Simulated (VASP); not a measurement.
# Sb on the Te site in Ge2Sb2Te5, part 3 of 3

How easily does Sb on the Te site form in Ge2Sb2Te5? The host is relaxed first, then a supercell is run with and without the defect. The start is a computed cell from the Materials Project.

VASP 6.6.1, plane waves and PAW; the level of theory is named at each step.

So far. Step 9 (Relax the defect, with spin): The start already met the threshold, so nothing moved, which says little where the restoring forces are soft. Step 9 (Relax the defect, with spin): The 3 first neighbours (Sb) lie 2.98 Å from the site in the perfect crystal and 2.94 Å on average after the relaxation (-1.3 %).

## 10. Relaxing the defect, charge -1 (continued)

Step by step (22 of 32):

| step | energy less that of the first step (eV) | largest force (eV/Å) |
| --- | --- | --- |
| 1 | 0.0000 | 0.8368 |
| 2 | -0.1000 | 0.5735 |
| 4 | -0.2578 | 0.3003 |
| 5 | -0.2789 | 0.1993 |
| 7 | -0.2938 | 0.1210 |
| 8 | -0.2980 | 0.1003 |
| 10 | -0.3047 | 0.0994 |
| 11 | -0.3093 | 0.1504 |
| 13 | -0.3180 | 0.1712 |
| 14 | -0.3261 | 0.1490 |
| 16 | -0.3486 | 0.1387 |
| 17 | -0.3682 | 0.1216 |
| 19 | -0.3717 | 0.1379 |
| 20 | -0.3791 | 0.1235 |
| 22 | -0.3852 | 0.1714 |
| 23 | -0.3977 | 0.1099 |
| 25 | -0.4112 | 0.1236 |
| 26 | -0.4113 | 0.1046 |
| 28 | -0.4155 | 0.0589 |
| 29 | -0.4169 | 0.0352 |
| 31 | -0.4182 | 0.0340 |
| 32 | -0.4183 | 0.0248 |

The atoms that moved most (Å):

| atom | dx | dy | dz | length |
| --- | --- | --- | --- | --- |
| Ge36 | -0.001 | 0.001 | -0.334 | 0.334 |
| Ge29 | 0.000 | -0.002 | -0.306 | 0.306 |
| Sb5 | -0.003 | -0.125 | 0.197 | 0.233 |
| Sb7 | -0.004 | -0.002 | -0.232 | 0.232 |
| Sb2 | 0.048 | 0.040 | 0.201 | 0.210 |
| Sb1 | -0.005 | 0.015 | 0.197 | 0.198 |
| Sb4 | -0.020 | 0.109 | 0.162 | 0.196 |
| Ge32 | -0.007 | 0.000 | 0.177 | 0.177 |

The relaxed structure:

```cif
data_structure
_symmetry_space_group_name_H-M 'P 1'
_symmetry_Int_Tables_number 1
_cell_length_a 8.5527
_cell_length_b 8.5527
_cell_length_c 17.4155
_cell_angle_alpha 90.000
_cell_angle_beta 90.000
_cell_angle_gamma 120.000
_cell_volume 1103.25
loop_
_atom_site_label
_atom_site_type_symbol
_atom_site_fract_x
_atom_site_fract_y
_atom_site_fract_z
_atom_site_occupancy
Sb1 Sb 0.33340 0.16660 0.41761 1
Sb2 Sb 0.01021 0.00461 0.32254 1
Sb3 Sb 0.99994 0.49951 0.30383 1
Sb4 Sb 0.49474 0.00491 0.32269 1
Sb5 Sb 0.49460 0.48927 0.32260 1
Sb6 Sb 0.99952 0.99997 0.69124 1
Sb7 Sb 0.99941 0.49972 0.67537 1
Sb8 Sb 0.50012 0.00001 0.69133 1
Sb9 Sb 0.49998 0.50048 0.69174 1
Te10 Te 0.32499 0.66216 0.40884 1
Te11 Te 0.83754 0.17506 0.40895 1
Te12 Te 0.83733 0.66213 0.40892 1
Te13 Te 0.16992 0.33024 0.58970 1
Te14 Te 0.16981 0.84006 0.58950 1
Te15 Te 0.65972 0.33013 0.58966 1
Te16 Te 0.66661 0.83463 0.59109 1
Te17 Te 0.16660 0.33245 0.19402 1
Te18 Te 0.16673 0.83325 0.19394 1
Te19 Te 0.66583 0.33247 0.19398 1
Te20 Te 0.66636 0.83261 0.18957 1
Te21 Te 0.33330 0.16737 0.80118 1
Te22 Te 0.33274 0.66668 0.80143 1
Te23 Te 0.83327 0.16724 0.80137 1
Te24 Te 0.83387 0.66686 0.80140 1
Te25 Te 0.00488 0.00244 0.99675 1
Te26 Te 0.99996 0.50004 0.99391 1
Te27 Te 0.49759 0.00240 0.99669 1
Te28 Te 0.49741 0.49497 0.99676 1
Ge29 Ge 0.33320 0.16636 0.08201 1
Ge30 Ge 0.33448 0.66640 0.10941 1
Ge31 Ge 0.83198 0.16386 0.10948 1
Ge32 Ge 0.83251 0.66671 0.10975 1
Ge33 Ge 0.16699 0.33261 0.90756 1
Ge34 Ge 0.16655 0.83317 0.90764 1
Ge35 Ge 0.66584 0.33253 0.90730 1
Ge36 Ge 0.66656 0.83342 0.88128 1
```

The run ended after 32 ionic steps, 0.418 eV below its first step, once the forces on the free atoms met EDIFFG = -0.03.

The 3 first neighbours (Sb) lie 2.98 Å from the site in the perfect crystal and 2.91 Å on average after the relaxation (-2.3 %).

## 11. The series together

Times are for 4 MPI ranks of AMD EPYC 9R45, shared host. Results by setting:

| no. | charge | electronic cycles | bands | ionic steps | pressure (GPa) | eigenvalues first band | time | memory (GiB) |
| --- | --- | --- | --- | --- | --- | --- | --- | --- |
| 1 | -1 | 174 | 124 | 32 | 1.896 | 85 | 22 min | 0.78 |
| 2 | 0 | 156 | 120 | 23 | -0.05173 | 84 | 29 min | 0.99 |
| 3 | 1 | 213 | 120 | 37 | -1.874 | 84 | 25 min | 0.77 |

## 12. Putting the energies together

This step: point defect, r2SCAN; plane waves and PAW (VASP 6.6.1).

Derived from the runs above.

Numbers from this step:

```
formation energy of the neutral defect : 0.2559 eV
gap of the host                        : 0.5472 eV
dielectric constant in the correction  : 59.65
```

Formation energies (Te from its element, Sb from its element), with the Fermi level at the valence top and at the conduction bottom (gap 0.55 eV):

| charge | at valence top (eV) | at conduction bottom (eV) | correction included (eV) |
| --- | --- | --- | --- |
| 0 | 0.26 | 0.26 | 0.00 |
| +1 | 0.45 | 1.00 | 0.02 |
| −1 | 0.28 | -0.27 | 0.02 |

```csv
Fermi level (eV),lowest formation energy (eV)
0.00,0.26
0.05,0.23
0.10,0.18
0.15,0.13
0.20,0.08
0.25,0.03
0.30,-0.02
0.35,-0.07
0.40,-0.12
0.45,-0.17
0.50,-0.22
0.55,-0.27
```

The formation energy is the energy of the relaxed defect cell less that of the perfect cell, with each removed atom booked to its reference and each added atom taken from it. For charge q, q times the Fermi level (the perfect cell's valence-band top plus E_F) and an image-charge term are added.

References, in eV an atom: Sb -25.696 (crystal R-3m) and Te -25.412 (crystal P3_121). They were run at the supercell's cutoff and functional, without U, and count both elements from their own phases.

By charge state:

| charge | formation energy, Fermi level at the valence-band top (eV) | of which image charge (eV) | shift of the far core potentials (eV) | moment (μB) | largest move from the displaced start (Å) |
| --- | --- | --- | --- | --- | --- |
| -1 | 0.279 | 0.017 | 0.048 | no spin | 0.33 |
| 0 | 0.256 | 0.000 | 0.034 | 0.01 | 0.35 |
| +1 | 0.451 | 0.017 | 0.008 | 0.01 | 0.39 |

The image-charge term is the point-charge Madelung energy over a dielectric constant of 59.65 (electrons and ions), scaled by 1 − (1 − 1/ε)/3. The potential shift aligns the single-particle levels and is not added to the energies; levels within 0.4 eV of an edge, or in cells whose shift exceeds 0.2 eV, are left out, since at this cell size they may be band states; some may be the defect's own. For a gap this small the dielectric constant converges slowly with the mesh and is likely too large, which makes the image terms too small.

Levels between neighbouring charges run, above the valence-band top: (0/-1) at 0.02 eV and (+1/0) at -0.19 eV. The gap of the perfect cell on its mesh is 0.55 eV; a level outside it means that one of its two charges is never the lower one for a Fermi level in the gap. Without the image-charge terms (0/-1) would lie at 0.01 eV, next to a band edge, so this level is mostly the correction.

## 13. Results

```yaml
formation_energy_at_charge_minus_1: 0.279 eV
formation_energy_at_charge_0: 0.256 eV
formation_energy_at_charge_plus_1: 0.451 eV
gap_of_the_host: 0.547 eV
```

**Reading.** Sb on the Te site costs 0.28 eV at charge -1, 0.26 eV at charge 0 and 0.45 eV at charge +1 with the Fermi level at the valence-band top, with every exchanged atom at the energy of its element. At charge 0: The 3 first neighbours (Sb) lie 2.98 Å from the site in the perfect crystal and 2.93 Å on average after the relaxation (-1.6 %). At charge +1: The 3 first neighbours (Sb) lie 2.98 Å from the site in the perfect crystal and 2.94 Å on average after the relaxation (-1.3 %). At charge -1: The 3 first neighbours (Sb) lie 2.98 Å from the site in the perfect crystal and 2.91 Å on average after the relaxation (-2.3 %). With the Fermi level at the valence-band top the lowest of the charge states run is 0, and at the conduction-band bottom -1. Semilocal functionals make the gap too small, so transition levels near the band edges are uncertain. At charge 0 the unpaired carrier holds well under 1 μB and is spread over several levels, so that state is not a localised one at this level and the charge correction does not strictly apply between it and its neighbours. Where a line falls below zero the defect would form of itself and pin the Fermi level, or these elemental references lie outside the host's range of stability. The supercell of 36 atoms is small, so interactions between images remain.

[Lines on the potential files, build, host, timing and source positions are cut from VASP's logs without a mark.]

[Logs are printed without paths, hosts, clocks, repeated set-up lines and the standing remarks that a program may print on its own settings, such as how far it seeks lower states.]

[Hosts, paths, dates, database ids (printed as entryN), source tags and the programs' standing remarks are cut or masked in the printed files.]

[Runs that stopped without an error message from VASP are left out.]

[In band tables of VASP the shares of atoms and orbitals are scaled to a sum of 1 inside the atoms' spheres.]
